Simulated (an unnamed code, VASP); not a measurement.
# Cross-check of SiC (Moissanite 3C) between VASP and the unnamed code, part 2 of 2

Wanted: the spread between two codes on one cell, functional and k mesh. The cell is taken from a series of runs on this material, whose earlier steps may have relaxed, scaled, displaced or heated it; both programs get it as it stands.

VASP 6.6.1 and the unnamed code.

So far: Set-up; VASP: zone-centre phonons, LDA, pair 1.

## 3. The unnamed code: zone-centre phonons, LDA, pair 1

Level of this step: the unnamed code beside VASP: Kohn-Sham DFT, plane waves, LDA (unnamed code).

The unnamed code runs on its PAW soft_1 files.

The same cell, functional (in two slightly different forms) and mesh now go to the unnamed code, which takes its cutoff from its data sets.

input.yaml reads:

```yaml
crystal:
  lattice:
    - [-0.01752272, 2.1686567504, 2.1686567504]
    - [2.1686567504, -0.01752272, 2.1686567504]
    - [2.1686567504, 2.1686567504, -0.01752272]
  atoms:
    - { symbol: C, position: [0.7496060801, 0.7496060801, 0.7496060801] }
    - { symbol: Si, position: [0.0003939199, 0.0003939199, 0.0003939199] }
kpoints:
  mp_grid: { grid: [12, 12, 12] }
hamiltonian:
  xc: lda
  pseudopotentials: { kind: paw, paw: { folder: soft_1 }, xc_functional: pbe }
scf:
  occupations: { method: fixed }
output:
  eigenvalues: true
phonons:
  method: dfpt
  dielectric: true
  rigid_motions: translations
```

Launch:

```
dft run input.yaml --threads 4 --pin off --max-ram 10240MiB --backend cpu --events-out ev --progress --plain --runs-dir out
```

Numbers of over 12 decimals in the logs are rounded to 6 here.

The program printed:

```text
Engine: dft, aarch64-unknown-linux-gnu
Pseudopotentials: kind: paw
Pseudopotential: C, paw, valence charge 4, recommended cutoff 420 eV (normal), soft_1/C.paw
Pseudopotential: Si, paw, valence charge 4, recommended cutoff 420 eV (normal), soft_1/Si.paw
Functional definition: SPW92
  exchange = slater_x
  correlation = pw_c
Crystal: 2 atoms, lattice volume = 20.646 Å³
Basis set: ecut = 420 eV, 411 PW (Γ), exchange–correlation on 48×48×48 points (8 copies of the dense FFT grid, shifted against one another)
Bands: 8, of which v1, the nominal top of the filled ones, is band 4 counted from 1 (3 counted from 0)
Symmetry: 6 space group operations
k-points: 476 of 1728 (irreducible under 2 space group operations, time reversal used)
Non-local potential: C, projectors of the file, l = 0: 2, l = 1: 2, l = 2: 1
Non-local potential: Si, projectors of the file, l = 0: 2, l = 1: 2, l = 2: 1
PAW form: soft (Blöchl's): semilocal exchange-correlation on the pseudo side does not see the compensation charge
PAW frozen core: C, regenerated for the run's functional, and the local potential with it (the file was generated under x = pbe(κ = 0.804, μ = 0.219515), c = pbe(β = 0.066725))
PAW frozen core: Si, regenerated for the run's functional, and the local potential with it (the file was generated under x = pbe(κ = 0.804, μ = 0.219515), c = pbe(β = 0.066725))
PAW one-centre angular grid: C, 110 points (default); XC on 64 Gauss nodes
PAW one-centre angular grid: Si, 110 points (default); XC on 64 Gauss nodes
Initial density: superposition of atomic densities (chi_scale 0.1, normalization cell, long waves kept (reshape's long-wave potential 0.00 eV rms))
Initial wavefunctions: pseudopotential atomic-orbital guess
Functional: x = slater, c = lda
SCF iter   1: F=—  HF=-853.740393 eV  |F-HF|=—  |Δ(HF+E_count)|=         —  Δρ=1.38e-1  dr2=4.77e0  ethr=3.10e-3  ⟨swp⟩=4.5  Hψ=26534  notcnv=0  defer=536
preconditioner: auto → none  [insulator: Δε(μ)=3.279 eV  Ē_g=14.680 eV  n_scr=0 (ndim 8)  ℏωp=23.1 eV  f_vac=0.000  ε∞_Penn≈3.5]
SCF iter   2: F=—  HF=-852.308242 eV  |F-HF|=—  |Δ(HF+E_count)|=    1.43e0  Δρ=5.07e-2  dr2=3.53e-1  ethr=3.10e-3  ⟨swp⟩=3.0  Hψ=12237  notcnv=0  defer=914
SCF iter   3: F=—  HF=-852.206106 eV  |F-HF|=—  |Δ(HF+E_count)|=   1.02e-1  Δρ=1.88e-2  dr2=3.85e-2  ethr=3.10e-3  ⟨swp⟩=2.3  Hψ=7005  notcnv=0  defer=902
SCF iter   4: F=—  HF=-852.197431 eV  |F-HF|=—  |Δ(HF+E_count)|=   8.67e-3  Δρ=1.36e-3  dr2=1.90e-4  ethr=4.82e-4  ⟨swp⟩=2.0  Hψ=4771  notcnv=0  defer=936
SCF iter   5: F=—  HF=-852.197506 eV  |F-HF|=—  |Δ(HF+E_count)|=   7.49e-5  Δρ=1.71e-4  dr2=1.99e-6  ethr=2.38e-6  ⟨swp⟩=2.3  Hψ=5983  notcnv=0  defer=935
SCF iter   6: F=—  HF=-852.197508 eV  |F-HF|=—  |Δ(HF+E_count)|=   1.43e-6  Δρ=3.78e-5  dr2=1.48e-7  ethr=2.49e-8  ⟨swp⟩=2.3  Hψ=5775  notcnv=0  defer=113
SCF iter   7: F=—  HF=-852.197508 eV  |F-HF|=—  |Δ(HF+E_count)|=   6.46e-8  Δρ=6.47e-6  dr2=3.63e-9  ethr=1.85e-9  ⟨swp⟩=2.0  Hψ=5265  notcnv=0  defer=3
SCF iter   8: F=—  HF=-852.197508 eV  |F-HF|=—  |Δ(HF+E_count)|=  7.77e-10  Δρ=1.60e-6  dr2=1.94e-10  ethr=4.54e-11  ⟨swp⟩=1.1  Hψ=3978  notcnv=0  defer=3
SCF iter   9: F=-852.197508 eV  HF=-852.197508 eV  |F-HF|=2.27e-13  |Δ(HF+E_count)|=  1.13e-11  Δρ=4.27e-8  dr2=1.68e-13  ethr=1.25e-12  ⟨swp⟩=7.5  Hψ=23590  notcnv=0
SCF 1 converged in 9 iterations: F = -852.197508 eV  dr2 = 1.68e-13
  greatest PAW one-centre occupation: 0.640 electrons in one spin orbital (limit 2), on the C atom at site 0 (counted from 0), in its partial waves of l = 0
NSCF: frozen V_eff on 5 k-points
DFPT response loops at Γ: preconditioner auto → none (the input reference at scf.mixing.eps_inf says where Resta's filter doesn't serve); β = 0.50; Broyden in place of MSR1
── the response to a field inside a basis, on 12×12×12 k-points: an SCF that follows is theirs, and a resumed run solves both again ──
Bands: 5, of which v1, the nominal top of the filled ones, is band 4 counted from 1 (3 counted from 0)
k-points: 182 of 1728 (time reversal used)
Initial density: handed on by an earlier stage of this run
Initial wavefunctions: pseudopotential atomic-orbital guess (no wavefunctions were taken with the density)
Eigensolver: Dense (182 Hₖ)
SCF iter   1: F=—  HF=-852.198457 eV  |F-HF|=—  |Δ(HF+E_count)|=         —  Δρ=2.54e-4  dr2=1.67e-6  ethr=1.00e-1
preconditioner: auto → none  [insulator: Δε(μ)=1.480 eV  Ē_g=10.606 eV  n_scr=0 (ndim 8)  ℏωp=23.1 eV  f_vac=0.000  ε∞_Penn≈5.7]
SCF iter   2: F=—  HF=-852.198458 eV  |F-HF|=—  |Δ(HF+E_count)|=   9.98e-7  Δρ=1.26e-4  dr2=4.23e-7  ethr=2.09e-8
SCF iter   3: F=—  HF=-852.198458 eV  |F-HF|=—  |Δ(HF+E_count)|=   4.13e-7  Δρ=2.70e-5  dr2=1.16e-7  ethr=5.29e-9
SCF iter   4: F=-852.198458 eV  HF=-852.198458 eV  |F-HF|=1.75e-11  |Δ(HF+E_count)|=   3.12e-8  Δρ=1.91e-6  dr2=2.44e-10  ethr=1.46e-9
SCF 1 converged in 4 iterations: F = -852.198458 eV  dr2 = 2.44e-10
DFPT response loops at Γ: mixed as the last ones told, above
SCF converged after 9 iterations
Free energy (F): -852.197508 eV
Harris-Foulkes:  -852.197508 eV  (|F-HF|=2.27e-13)
Internal energy: -852.197508 eV  (E = F + TS)
E sigma→0 (E₀):  -852.197508 eV
Fermi energy:    9.350672 eV
--- Per-component energies (eV) ---
  E_band       = 27.211919
  E_kinetic    = 133.364630
  E_local      = -96.965629  (includes V_loc(G=0)·N_el)
  E_nonlocal   = 47.193623
  E_hartree    = 31.509065
  E_xc         = -104.884293
  E_vxc        = -108.712137  (∫ρ·V_xc dr)
  E_paw        = -577.567982  (= ΣΔE_a)
  E_vpaw       = -10.686746  (= ΣTr[D̂ρ^β])
  E_aug_tail   = 0.000047  (compensation charges beyond the density's cutoff)
  E_ewald      = -284.994133
  E_core_change = 0.147163  (= ΣΔE_core)
  E_smearing   = -0.000000  (= −TS)
  E_closure    = -0.000000  (closes the sum)
  Σ components = -852.197508   (vs F -852.197508, Δ=0.00e0)
--- Band table (eV; the first three rows and the last of 476) ---
  k-point 0: bands = ["-6.0675", "9.2358", "9.2358", "9.3507", "15.5182", "16.4003", "16.4003", "16.7002"]
  k-point 1: bands = ["-5.9319", "8.5221", "9.1436", "9.2433", "15.7661", "16.5652", "16.5760", "16.8469"]
  k-point 2: bands = ["-5.5287", "6.8819", "8.9156", "9.0044", "15.6204", "16.9266", "17.1023", "17.5344"]
  k-point 475: bands = ["-2.3524", "0.7421", "8.1376", "8.1376", "14.5036", "16.3125", "16.3125", "19.1369"]
--- Phonons (Γ-DFPT): 2 representative perturbations + reference, on 476 of 1728 k-points (Σ response iterations 6) ---
  k mesh reduced under 2 symmetry operations, with k and −k counted as one. Each operation leaves every solved perturbation unchanged. A smaller set is not considered because the run solves the response to a homogeneous field
  ASR residual: 2.313e-5 → 0.000e0 eV/Å²; symmetrization residual: 3.907e-7 eV/Å²
  ASR residual per site (eV/Å²): 2.31e-5 2.64e-6
  Γ frequencies (cm⁻¹): 0.00 0.00 0.00 776.81 776.81 791.48
  ε∞ (high-frequency dielectric tensor):
        6.969244    -0.030856    -0.030856
       -0.030856     6.969244    -0.030856
       -0.030856    -0.030856     6.969244
  ε⁰ (static dielectric tensor: ions relaxed, cell fixed):
       10.396049    -0.082979    -0.082979
       -0.082979    10.396049    -0.082979
       -0.082979    -0.082979    10.396049
  ε⁰ − ε∞ (ionic part):
        3.426805    -0.052123    -0.052123
       -0.052123     3.426805    -0.052123
       -0.052123    -0.052123     3.426805
  softest optical mode at Γ: 776.81 cm⁻¹; the repairs (sum rule, projections) moved no ω² at Γ by more than (0.76 cm⁻¹)²
  Born effective charges Z* (e; rows j = field, columns β = displacement):
    site 0:
        -2.71833    0.00388    0.00388
         0.00388   -2.71833    0.00388
         0.00388    0.00388   -2.71833
    site 1:
         2.71833   -0.00388   -0.00388
        -0.00388    2.71833   -0.00388
        -0.00388   -0.00388    2.71833
  Z* charge neutrality: 8.849e-4 e pre-enforcement
  solved inside a basis spanned on kpoints, on 12×12×12 k-points, its susceptibility summed on 16×16×16: ε∞ is read to err by 2.0e-2, Z* by 1.2e-2 e (field_mesh: kpoints solves on kpoints); Z* is corrected for what the basis lacks
  optical modes at Γ without the LO–TO term, one row a degenerate level:
      ω (cm⁻¹)  modes    IR ((D/Å)²/amu)
        776.81      2            40.6428
        791.48      1            20.1479
  optical modes at Γ + LO–TO along q̂ = [1.0000, 0.0000, 0.0000]:
      ω (cm⁻¹)  modes    IR ((D/Å)²/amu)
        776.81      1            20.3214
        786.40      1            20.2115
        954.90      1            20.2578
  optical modes at Γ + LO–TO along q̂ = [0.0000, 1.0000, 0.0000]:
      ω (cm⁻¹)  modes    IR ((D/Å)²/amu)
        776.81      1            20.3214
        786.40      1            20.2115
        954.90      1            20.2578
  optical modes at Γ + LO–TO along q̂ = [0.0000, 0.0000, 1.0000]:
      ω (cm⁻¹)  modes    IR ((D/Å)²/amu)
        776.81      1            20.3214
        786.40      1            20.2115
        954.90      1            20.2578
```

Wall time 11 s (4 threads of Arm Neoverse V2, shared host); peak memory 0.59 GiB.

## 4. Side by side

Known differences besides the potentials themselves: the two LDA forms differ slightly; fixed occupations in the unnamed code, narrow Gaussian smearing in VASP; VASP's response is taken on the typed mesh, the unnamed code refines its own for the field response alone; the cutoff is 420 eV in the unnamed code and 600 eV in VASP; VASP's log shows a relativistic correction to its local exchange, the unnamed code's none. Total energies have different zeros and are not compared.

Both answers:

```tsv
quantity	unnamed code	VASP	difference
ε∞ xx	6.97	6.99	-0.27 %
ε∞ yy	6.97	6.99	-0.27 %
ε∞ zz	6.97	6.99	-0.27 %
Born charge of C1 (mean of the diagonal) (e)	-2.72	-2.70	-0.02
Born charge of Si2 (mean of the diagonal) (e)	2.72	2.70	+0.02
optical mode 1 to 2 (cm⁻¹)	776.8	776.9	-0.01 %
optical mode 3 (cm⁻¹)	791.5	791.4	+0.01 %
```

Modes are paired by rising frequency, not by their patterns, so a pair may set unlike modes beside each other; they are those without the splitting of longitudinal modes.

## 5. The unnamed code: zone-centre phonons, LDA, pair 2

Second derivatives magnify differences that forces hide, and they need a tight electronic threshold. The cell compared in this pair holds 21.01 Å³, against 20.65 Å³ for the pair before.

The cell is taken from a series of runs on this material, whose earlier steps may have relaxed, scaled, displaced or heated it; both programs get it as it stands.

input.yaml, the sections that differ from step 3:

```yaml
crystal:
  lattice:
    - [-0.0349121663, 2.1729126454, 2.1729126454]
    - [2.1729126454, -0.0349121663, 2.1729126454]
    - [2.1729126454, 2.1729126454, -0.0349121663]
  atoms:
    - { symbol: C, position: [0.7492538868, 0.7492538868, 0.7492538868] }
    - { symbol: Si, position: [0.0007461132, 0.0007461132, 0.0007461132] }
# kpoints, hamiltonian, scf, output, phonons: as in step 3
```

The program printed:

```text
[...]
Crystal: 2 atoms, lattice volume = 21.014 Å³
Basis set: ecut = 420 eV, 411 PW (Γ), exchange–correlation on 48×48×48 points (8 copies of the dense FFT grid, shifted against one another)
Bands: 8, of which v1, the nominal top of the filled ones, is band 4 counted from 1 (3 counted from 0)
Symmetry: 6 space group operations
k-points: 476 of 1728 (irreducible under 2 space group operations, time reversal used)
[...]
optical modes at Γ + LO–TO along q̂ = [1.0000, 0.0000, 0.0000]:
      ω (cm⁻¹)  modes    IR ((D/Å)²/amu)
[...]
optical modes at Γ + LO–TO along q̂ = [0.0000, 1.0000, 0.0000]:
      ω (cm⁻¹)  modes    IR ((D/Å)²/amu)
[...]
937.18      1            20.0492
  optical modes at Γ + LO–TO along q̂ = [0.0000, 0.0000, 1.0000]:
      ω (cm⁻¹)  modes    IR ((D/Å)²/amu)
        755.56      1            20.1852
        775.17      1            19.9875
        937.18      1            20.0492
[key lines of the parts left out:]
SCF converged after 9 iterations
Free energy (F): -852.175398 eV
Fermi energy:    9.196304 eV
```

Elapsed: 11 s, on 4 threads of Arm Neoverse V2, shared host; peak memory 0.59 GiB.

## 6. VASP: zone-centre phonons, LDA, pair 2

The same cell, functional (in two slightly different forms) and mesh now go to VASP, with its own data sets.

INCAR reads:

```
SYSTEM = SiC
PREC = Accurate
ENCUT = 600
EDIFF = 1E-08
NELM = 120
ISMEAR = 0
SIGMA = 0.01
LREAL = .FALSE.
ALGO = Normal
GGA = CA
NBANDS = 10
LORBIT = 11
LWAVE = .FALSE.
LCHARG = .FALSE.
ISIF = 2
IBRION = 8
LEPSILON = .TRUE.
LASPH = .TRUE.
GGA_COMPAT = .FALSE.
EFERMI = MIDGAP
KPAR = 2
```

POSCAR reads:

```
SiC
1.0
   -0.0349121663      2.1729126454      2.1729126454
    2.1729126454     -0.0349121663      2.1729126454
    2.1729126454      2.1729126454     -0.0349121663
C Si
1 1
Direct
    0.7492538868      0.7492538868      0.7492538868
    0.0007461132      0.0007461132      0.0007461132
```

KPOINTS reads:

```
Automatic mesh
0
Gamma
12 12 12
0 0 0
```

PAW data sets: C and Si (LDA family, release 64).

Launch:

```
mpirun -np 2 vasp_std
```

The program printed:

```text
[... set-up lines as in an earlier step ...]
 entering main loop
       N       E                     dE             d eps       ncg     rms          rms(c)
DAV:   1     0.447813119382E+01    0.44781E+01   -0.43419E+03  3908   0.759E+02
DAV:   2    -0.178618626023E+02   -0.22340E+02   -0.21144E+02  4910   0.117E+02
DAV:   3    -0.186026726093E+02   -0.74081E+00   -0.73935E+00  4524   0.190E+01
DAV:   4    -0.186061068241E+02   -0.34342E-02   -0.34339E-02  4380   0.162E+00
[...]
DAV:  12    -0.166169055604E+02    0.23195E-06   -0.67304E-07  4004   0.481E-03    0.199E-03
DAV:  13    -0.166169055569E+02    0.35448E-08   -0.12778E-07  4260   0.211E-03    0.589E-04
DAV:  14    -0.166169055562E+02    0.70554E-09   -0.42955E-09  1994   0.437E-04
   1 F= -.16616906E+02 E0= -.16616906E+02  d E =0.000000E+00
 Linear response reoptimize wavefunctions to high precision
DAV:   1    -0.166169055562E+02   -0.11596E-10   -0.45141E-10  2240   0.176E-04
 Linear response G [H, r] |phi>, progress :
  Direction:   1
       N       E                     dE             d eps       ncg     rms
[...]
RMM:  11    -0.123405627015E+00   -0.10440E-08   -0.44389E-09 14733   0.105E-05    0.162E-07
 first order change of Fermi-energy  -0.15029E+01
 force on displaced ion       1 direction 1 : -18.164  -0.484  -0.484
 Born effective charge ion    1 direction 1 :  -2.690   0.008   0.008
 Linear response progress:
  Degree of freedom:   2/  2
       N       E                     dE             d eps       ncg     rms          rms(c)
RMM:   1    -0.162510827316E-01   -0.16251E-01   -0.61952E-03 22775   0.871E-01
RMM:   2    -0.142853224601E-01    0.19658E-02   -0.71412E-04 14664   0.195E-01    0.127E-01
RMM:   3    -0.141696282632E-01    0.11569E-03    0.11206E-06 14970   0.456E-02    0.725E-02
RMM:   4    -0.142185387937E-01   -0.48911E-04    0.16891E-07 15120   0.440E-02    0.853E-03
[...]
RMM:   8    -0.142089030700E-01    0.20049E-06    0.25037E-08 16278   0.664E-05    0.228E-05
RMM:   9    -0.142089743290E-01   -0.71259E-07   -0.20489E-08 16329   0.206E-05    0.306E-06
RMM:  10    -0.142089651538E-01    0.91752E-08   -0.22943E-08 16202   0.724E-06    0.166E-06
 first order change of Fermi-energy   0.15034E+01
 force on displaced ion       2 direction 1 : -18.163  -0.486  -0.486
 Born effective charge ion    2 direction 1 :   2.689  -0.008  -0.008
 Born effective charges drift removed
 Linear response finished
```

OUTCAR, selected parts (step 6):

```text
  Total       -0.9573295     -0.9573295     -0.9573295      0.4964983      0.4964983      0.4964983
  in kB      -72.9917093    -72.9917093    -72.9917093     37.8555753     37.8555753     37.8555753
  external PRESSURE =     -72.9917093 kB  Pullay stress =       0.0000000 kB

 POSITION                                       TOTAL-FORCE (eV/Angst)
 -----------------------------------------------------------------------------------
      3.22997      3.22997      3.22997        -0.000700     -0.000700     -0.000700
      0.00322      0.00322      0.00322         0.000700      0.000700      0.000700
 -----------------------------------------------------------------------------------
    total drift:                                0.000037      0.000037      0.000037

 MACROSCOPIC STATIC DIELECTRIC TENSOR (including local field effects in DFT)
 ------------------------------------------------------
           7.044618    -0.061612    -0.061612
          -0.061612     7.044618    -0.061612
          -0.061612    -0.061612     7.044618
 ------------------------------------------------------

 MACROSCOPIC STATIC DIELECTRIC TENSOR IONIC CONTRIBUTION
 ------------------------------------------------------
           3.435110    -0.107800    -0.107800
          -0.107800     3.435110    -0.107800
          -0.107800    -0.107800     3.435110
 ------------------------------------------------------

[... 1 part as in an earlier step ...]

[... 1 further part left out ...]
```

## 7. Comparison

The two programs side by side:

```tsv
quantity	unnamed code	VASP	difference
ε∞ xx	7.03	7.04	-0.26 %
ε∞ yy	7.03	7.04	-0.26 %
ε∞ zz	7.03	7.04	-0.26 %
Born charge of C1 (mean of the diagonal) (e)	-2.71	-2.69	-0.02
Born charge of Si2 (mean of the diagonal) (e)	2.71	2.69	+0.02
optical mode 1 to 2 (cm⁻¹)	755.6	755.9	-0.05 %
optical mode 3 (cm⁻¹)	786.4	786.4	-0.01 %
```

Modes are paired by rising frequency, not by their patterns, so a pair may set unlike modes beside each other; they are those without the splitting of longitudinal modes.

## 8. Summary of results

| Property | Result |
| --- | --- |
| r.m.s. difference of the optical zone-centre modes, each program's sorted by frequency (zone-centre phonons, LDA, pair 1) | 0.087 cm⁻¹ |
| r.m.s. difference of the optical zone-centre modes, each program's sorted by frequency (zone-centre phonons, LDA, pair 2) | 0.30 cm⁻¹ |

**Reading.** The r.m.s. difference of the optical zone-centre modes, each program's sorted by frequency is 0.087 cm⁻¹ (zone-centre phonons, LDA, pair 1). Such differences can come from data sets, numerical settings and the points named under the comparisons, not from the functional's error against experiment.

[Lines on the potential files, build, host, timing and source positions are cut from VASP's logs without a mark.]

[Logs are printed without paths, hosts, clocks, repeated set-up lines and the standing remarks that a program may print on its own settings, such as how far it seeks lower states.]

[Hosts, paths, dates, database ids (printed as entryN), source tags and the programs' standing remarks are cut or masked in the printed files.]

[VASP runs that did not converge can be left out without a line of their own.]
